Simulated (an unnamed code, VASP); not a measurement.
# ZnP2 (P4_32_12) in two plane-wave programs, part 2 of 2

One calculation is typed for both programs; each brings its own data sets. How far apart do they land? The cell is taken from a series of runs on this material, whose earlier steps may have relaxed, scaled, displaced or heated it; both programs get it as it stands.

VASP 6.6.1 and the unnamed code.

So far: Starting point; VASP: relaxation of cell and atoms, r2SCAN.

### Step 3. The unnamed code: relaxation of cell and atoms, r2SCAN

Level of this step: the unnamed code beside VASP: Kohn-Sham DFT, plane waves, r2SCAN (unnamed code).

The unnamed code runs on its PAW soft_1 files.

The same cell, functional, mesh and smearing now go to the unnamed code.

input.yaml reads:

```yaml
crystal:
  lattice:
    - [5.0527194, 0.0, 0.0]
    - [0.0, 5.0527194, 0.0]
    - [0.0, 0.0, 18.4153416]
  atoms:
    - { symbol: Zn, position: [0.34500034, 0.86303953, 0.44916634] }
    - { symbol: Zn, position: [0.65499966, 0.13696047, 0.94916634] }
    - { symbol: Zn, position: [0.86303953, 0.34500034, 0.55083366] }
    - { symbol: Zn, position: [0.36303953, 0.15499966, 0.69916634] }
    - { symbol: Zn, position: [0.63696047, 0.84500034, 0.19916634] }
    - { symbol: Zn, position: [0.15499966, 0.36303953, 0.30083366] }
    - { symbol: Zn, position: [0.84500034, 0.63696047, 0.80083366] }
    - { symbol: Zn, position: [0.13696047, 0.65499966, 0.05083366] }
    - { symbol: P, position: [0.99050602, 0.01836965, 0.37596085] }
    - { symbol: P, position: [0.00949398, 0.98163035, 0.87596085] }
    - { symbol: P, position: [0.01836965, 0.99050602, 0.62403915] }
    - { symbol: P, position: [0.51836965, 0.50949398, 0.62596085] }
    - { symbol: P, position: [0.48163035, 0.49050602, 0.12596085] }
    - { symbol: P, position: [0.50949398, 0.51836965, 0.37403915] }
    - { symbol: P, position: [0.49050602, 0.48163035, 0.87403915] }
    - { symbol: P, position: [0.98163035, 0.00949398, 0.12403915] }
    - { symbol: P, position: [0.80268802, 0.31926596, 0.05924689] }
    - { symbol: P, position: [0.18073404, 0.30268802, 0.80924689] }
    - { symbol: P, position: [0.81926596, 0.69731198, 0.30924689] }
    - { symbol: P, position: [0.30268802, 0.18073404, 0.19075311] }
    - { symbol: P, position: [0.69731198, 0.81926596, 0.69075311] }
    - { symbol: P, position: [0.19731198, 0.68073404, 0.55924689] }
    - { symbol: P, position: [0.31926596, 0.80268802, 0.94075311] }
    - { symbol: P, position: [0.68073404, 0.19731198, 0.44075311] }
basis:
  ecutwfc: 500
  xc_grid: 2
hamiltonian:
  xc: r2scan
  pseudopotentials: { kind: paw, paw: { folder: soft_1 } }
kpoints:
  mp_grid: { grid: [5, 5, 2] }
scf:
  occupations: { method: fermi_dirac, width: 0.01 }
  max_iter: 150
output:
  forces: true
  stress: true
relax:
  f_tol: 0.01
  max_steps: 60
  cell: {}
checkpoint:
  write: "../r2scan.run"
  compress: false
  write_wavefunctions: false
  write_every: 100000
```

Run with:

```sh
> dft run input.yaml --threads 4 --pin off --max-ram 6594MiB --backend cpu --events-out ev --progress --plain --runs-dir out
```

Numbers of over 12 decimals in the logs are rounded to 6 here.

Output:

```text
Engine: dft, aarch64-unknown-linux-gnu
Pseudopotentials: kind: paw
Pseudopotential: Zn, paw, valence charge 12, recommended cutoff 500 eV (meta_gga), soft_1/Zn.paw
Pseudopotential: P, paw, valence charge 5, recommended cutoff 500 eV (meta_gga), soft_1/P.paw
Functional definition: r2SCAN
  parameter k0 = 0.174
  parameter k1 = 0.065
  parameter a1 = 4.9479
  exchange = r2scan_x(k0 = k0, k1 = k1, a1 = a1)
  correlation = r2scan_c
Crystal: 24 atoms, lattice volume = 470.143 Å³
Basis set: ecut = 500 eV, 11895 PW (Γ), exchange–correlation on 80×80×270 points (8 copies of the dense FFT grid, shifted against one another)
Bands: 112, of which v1, the nominal top of the filled ones, is band 88 counted from 1 (87 counted from 0)
Symmetry: 8 space group operations
Space group: P43212 (ITA 96), of the structure as read, at distance tolerance 7.8e-5 Å
k-points: 12 of 50
Non-local potential: Zn, projectors of the file, l = 0: 2, l = 1: 2, l = 2: 3, l = 3: 1
Non-local potential: P, projectors of the file, l = 0: 2, l = 1: 2, l = 2: 1
PAW form: soft (Blöchl's): semilocal exchange-correlation on the pseudo side does not see the compensation charge
PAW frozen core: Zn, regenerated for the run's functional (the file was generated under x = pbe(κ = 0.804, μ = 0.219515), c = pbe(β = 0.066725))
PAW frozen core: P, regenerated for the run's functional (the file was generated under x = pbe(κ = 0.804, μ = 0.219515), c = pbe(β = 0.066725))
PAW one-centre angular grid: Zn, 590 points (default); XC on 160 Gauss nodes
PAW one-centre angular grid: P, 302 points (default); XC on 160 Gauss nodes
Initial density: superposition of atomic densities (chi_scale 0.1, normalization cell, long waves kept (reshape's long-wave potential 0.01 eV rms))
Initial wavefunctions: pseudopotential atomic-orbital guess
Functional: x = r2scan, c = r2scan; τ floored in thin density (d = 2e-4 eV/Å³)
SCF iter   1: F=—  HF=-38759.892356 eV  |F-HF|=—  |Δ(HF+E_count)|=         —  Δρ=4.28e-2  dr2=5.89e0  dr2_τ=2.35e-1  ethr=3.10e-3  ⟨swp⟩=8.9  Hψ=7321  notcnv=0  defer=35
preconditioner: auto → Resta (q_TF=auto, 2.316 Å⁻¹)  ε∞=5.8  [insulator: Δε(μ)=1.767 eV  Ē_g=10.324 eV  σ=0.010 eV  W_gap=1.00  n_scr=92 (ndim 8)  ℏωp=22.7 eV  f_vac=0.000  D(μ)=0.00/eV (n_scr^D=0)  ε∞_Penn≈5.8]
SCF iter   2: F=—  HF=-38759.982536 eV  |F-HF|=—  |Δ(HF+E_count)|=   9.02e-2  Δρ=2.34e-2  dr2=2.01e0  dr2_τ=2.17e-2  ethr=3.10e-3  ⟨swp⟩=2.1  Hψ=1696  notcnv=0  defer=211
SCF iter   3: F=—  HF=-38760.280912 eV  |F-HF|=—  |Δ(HF+E_count)|=   2.98e-1  Δρ=1.46e-2  dr2=6.05e-1  dr2_τ=6.05e-3  ethr=1.14e-3  ⟨swp⟩=2.2  Hψ=2108  notcnv=0  defer=91
automatic band count: iteration 3 solves 102 bands in place of 112: the levels show a gap, and the empty bands left out lie too high to hold charge; the band table lists the bands solved (type scf.n_extra_bands for more)
SCF iter   4: F=—  HF=-38759.997158 eV  |F-HF|=—  |Δ(HF+E_count)|=   2.84e-1  Δρ=3.21e-3  dr2=3.68e-2  dr2_τ=2.99e-4  ethr=3.44e-4  ⟨swp⟩=2.8  Hψ=2419  notcnv=0  defer=91
SCF iter   5: F=—  HF=-38760.002554 eV  |F-HF|=—  |Δ(HF+E_count)|=   5.40e-3  Δρ=7.85e-4  dr2=2.01e-3  dr2_τ=8.96e-5  ethr=2.09e-5  ⟨swp⟩=3.1  Hψ=2328  notcnv=0  defer=91
SCF iter   6: F=—  HF=-38760.002923 eV  |F-HF|=—  |Δ(HF+E_count)|=   3.69e-4  Δρ=2.69e-4  dr2=2.67e-4  dr2_τ=3.01e-6  ethr=1.14e-6  ⟨swp⟩=2.0  Hψ=2218  notcnv=0  defer=91
SCF iter   7: F=—  HF=-38760.002993 eV  |F-HF|=—  |Δ(HF+E_count)|=   6.98e-5  Δρ=4.98e-5  dr2=6.97e-6  dr2_τ=1.37e-7  ethr=1.51e-7  ⟨swp⟩=2.0  Hψ=2000  notcnv=0  defer=91
SCF iter   8: F=—  HF=-38760.002952 eV  |F-HF|=—  |Δ(HF+E_count)|=   4.13e-5  Δρ=1.25e-5  dr2=6.52e-7  dr2_τ=1.14e-8  ethr=3.96e-9  ⟨swp⟩=2.0  Hψ=2080  notcnv=0  defer=91
SCF iter   9: F=-38760.002952 eV  HF=-38760.002952 eV  |F-HF|=1.15e-8  |Δ(HF+E_count)|=   2.87e-7  Δρ=2.34e-6  dr2=2.26e-8  dr2_τ=6.73e-10  ethr=5.68e-11  ⟨swp⟩=6.0  Hψ=5497  notcnv=0
SCF 1 converged in 9 iterations: F = -38760.002952 eV  dr2 = 2.26e-8
  greatest PAW one-centre occupation: 0.980 electrons in one spin orbital (limit 2), on the Zn atom at site 3 (counted from 0), in its partial waves of l = 2
relax step   1: F+E_penalty+E_count = -38760.00295197 eV  Δ(F+E_penalty+E_count) = +0.000e0 eV  max|allowed force component| = 9.520e-2 eV/Å  Δτ_max = 0.0000 Å  P = +0.403 GPa  Ω = 470.143 Å³  (9 SCF iters, dr2 threshold 1.00e-7 eV, accepted)
[...]
relax step   3: F+E_penalty+E_count = -38760.00781576 eV  Δ(F+E_penalty+E_count) = -5.408e-4 eV  max|allowed force component| = 4.990e-3 eV/Å  Δτ_max = 0.0024 Å  P = -0.006 GPa  Ω = 471.890 Å³  energy of the carried Pulay correction = -3.872e-4 eV  (6 SCF iters, dr2 threshold 6.16e-8 eV, accepted)
[...]
relax step   4: F+E_penalty+E_count = -38760.00824503 eV  Δ(F+E_penalty+E_count) = -4.293e-4 eV  max|allowed force component| = 4.990e-3 eV/Å  Δτ_max = 0.0000 Å  P = -0.006 GPa  Ω = 471.890 Å³  stress off target by 1.14e-2 GPa  SCF on the basis re-selected at this cell (its energy is not comparable with the rows above)  (6 SCF iters)
basis re-selected at this cell: Δ(F+E_penalty+E_count) = -4.293e-4 eV, ΔP = +0.001 GPa vs the last step (what re-selecting the basis moved, of the pressure what is left beyond the Pulay correction that the steps carried, after the strain that the cell walked since its last selection, with what the two solves' SCF thresholds leave and, on support functions, any second-order correction that the steps lacked; it is no m [...]
SCF converged after 6 iterations
Free energy (F): -38760.008245 eV
Harris-Foulkes:  -38760.008245 eV  (|F-HF|=0.00e0)
Internal energy: -38760.008245 eV  (E = F + TS)
E sigma→0 (E₀):  -38760.008245 eV
Fermi energy:    7.063621 eV
--- Per-component energies (eV) ---
  E_band       = 24.752836
  E_kinetic    = 2282.842894
  E_local      = -19098.760607  (includes V_loc(G=0)·N_el)
  E_nonlocal   = 7084.915909
  E_hartree    = 7370.490422
  E_xc         = -1656.522151
  E_vxc        = -1470.763580  (∫ρ·V_xc dr)
  E_paw        = -24368.748517  (= ΣΔE_a)
  E_vpaw       = -3584.372168  (= ΣTr[D̂ρ^β])
  E_aug_tail   = 0.000572  (compensation charges beyond the density's cutoff)
  E_vtau       = 69.909113  (kinetic-family band-sum trace: ∫τ·v_τ [+ j·A + Jᵃ·Aᵃ] dr)
  E_ewald      = -10371.312356
  E_core_change = -2.914411  (= ΣΔE_core)
  E_smearing   = -0.000000  (= −TS)
  E_closure    = 0.000000  (closes the sum)
  Σ components = -38760.008245   (vs F -38760.008245, Δ=0.00e0)
--- Forces (eV/Å), atoms counted from 1 ---
  atom   1  Zn     0.00498990    -0.00045870     0.00090073
  atom   2  Zn    -0.00498990     0.00045870     0.00090073
  atom   3  Zn    -0.00045870     0.00498990    -0.00090073
  atom   4  Zn    -0.00045870    -0.00498990     0.00090073
  atom   5  Zn     0.00045870     0.00498990     0.00090073
  atom   6  Zn    -0.00498990    -0.00045870    -0.00090073
  atom   7  Zn     0.00498990     0.00045870    -0.00090073
  atom   8  Zn     0.00045870    -0.00498990    -0.00090073
  atom   9  P     -0.00121911     0.00424119    -0.00114068
  atom  10  P      0.00121911    -0.00424119    -0.00114068
  atom  11  P      0.00424119    -0.00121911     0.00114068
  atom  12  P      0.00424119     0.00121911    -0.00114068
  atom  13  P     -0.00424119    -0.00121911    -0.00114068
  atom  14  P      0.00121911     0.00424119     0.00114068
  atom  15  P     -0.00121911    -0.00424119     0.00114068
  atom  16  P     -0.00424119     0.00121911     0.00114068
  atom  17  P      0.00404858     0.00118684    -0.00264932
  atom  18  P     -0.00118684     0.00404858    -0.00264932
  atom  19  P      0.00118684    -0.00404858    -0.00264932
  atom  20  P      0.00404858    -0.00118684     0.00264932
  atom  21  P     -0.00404858     0.00118684     0.00264932
  atom  22  P     -0.00404858    -0.00118684    -0.00264932
  atom  23  P      0.00118684     0.00404858     0.00264932
  atom  24  P     -0.00118684    -0.00404858     0.00264932
  max |Σ_I F_I| component: 3.82e-17 eV/Å
--- Stress (GPa, compression-positive) ---
       -0.011376       0.000000       0.000000
        0.000000      -0.011376      -0.000000
        0.000000      -0.000000       0.005978
  P = ⅓ Tr σ = -0.0056 GPa (-0.056 kbar)
--- Relaxed structure (3 steps of the walk, 3 accepted, 1 SCFs on fresh bases) ---
  F+E_penalty+E_count = -38760.00824503 eV   max|allowed force component| = 4.990e-3 eV/Å   (the final SCF, on the basis selected at the relaxed cell)
  cell:  # Å, volume = 471.8903 Å³
    - [5.059533, 0.0, 0.0]
    - [0.0, 5.059533, 0]
    - [0.0, 0, 18.434026]
  atoms:
    - { symbol: Zn, position: [0.345599, 0.862420, 0.449150] }
    - { symbol: Zn, position: [0.654401, 0.137580, 0.949150] }
    - { symbol: Zn, position: [0.862420, 0.345599, 0.550850] }
    - { symbol: Zn, position: [0.362420, 0.154401, 0.699150] }
    - { symbol: Zn, position: [0.637580, 0.845599, 0.199150] }
    - { symbol: Zn, position: [0.154401, 0.362420, 0.300850] }
    - { symbol: Zn, position: [0.845599, 0.637580, 0.800850] }
    - { symbol: Zn, position: [0.137580, 0.654401, 0.050850] }
    - { symbol: P, position: [0.991327, 0.017712, 0.375998] }
    - { symbol: P, position: [0.0086733, 0.982288, 0.875998] }
    - { symbol: P, position: [0.017712, 0.991327, 0.624002] }
    - { symbol: P, position: [0.517712, 0.508673, 0.625998] }
    - { symbol: P, position: [0.482288, 0.491327, 0.125998] }
    - { symbol: P, position: [0.508673, 0.517712, 0.374002] }
    - { symbol: P, position: [0.491327, 0.482288, 0.874002] }
    - { symbol: P, position: [0.982288, 0.0086733, 0.124002] }
    - { symbol: P, position: [0.803328, 0.319242, 0.059048] }
    - { symbol: P, position: [0.180758, 0.303328, 0.809048] }
    - { symbol: P, position: [0.819242, 0.696672, 0.309048] }
    - { symbol: P, position: [0.303328, 0.180758, 0.190952] }
    - { symbol: P, position: [0.696672, 0.819242, 0.690952] }
    - { symbol: P, position: [0.196672, 0.680758, 0.559048] }
    - { symbol: P, position: [0.319242, 0.803328, 0.940952] }
    - { symbol: P, position: [0.680758, 0.196672, 0.440952] }
```

The job ended after 2.1 min (4 threads of Arm Neoverse V2, shared host; peak memory 1.8 GiB).

### Step 4. Comparison

Known differences besides the potentials themselves: VASP keeps PBE cores, the unnamed code makes them for the functional; the cutoff is 500 eV in the unnamed code and 550 eV in VASP; the unnamed code adds a Pulay correction to the stress that steers its cell, VASP none. Total energies have different zeros and are not compared.

The two programs side by side:

```
                                         quantity  unnamed   VASP  difference
                                      volume (Å³)  471.89  470.73     +0.25 %
edge a after relaxation, in the typed setting (Å)   5.059   5.055     +0.08 %
edge c after relaxation, in the typed setting (Å)  18.434  18.419     +0.08 %
```

### Step 5. Results

```yaml
difference_in_volume_relaxation_of_cell_and_atoms_r2scan: 0.25 %
```

What this shows: The difference in volume is 0.25 % (relaxation of cell and atoms, r2SCAN), within the 1.2 % picked in this series as the mark of a large difference, as far as the stopping tolerances let one tell. How closely two codes agree says nothing of how well the functional describes the real material.

[Lines on the potential files, build, host, timing and source positions are cut from VASP's logs without a mark.]

[Logs are printed without paths, hosts, clocks, repeated set-up lines and the standing remarks that a program may print on its own settings, such as how far it seeks lower states.]

[Hosts, paths, dates, database ids (printed as entryN), source tags and the programs' standing remarks are cut or masked in the printed files.]

[VASP runs that did not converge can be left out without a line of their own.]
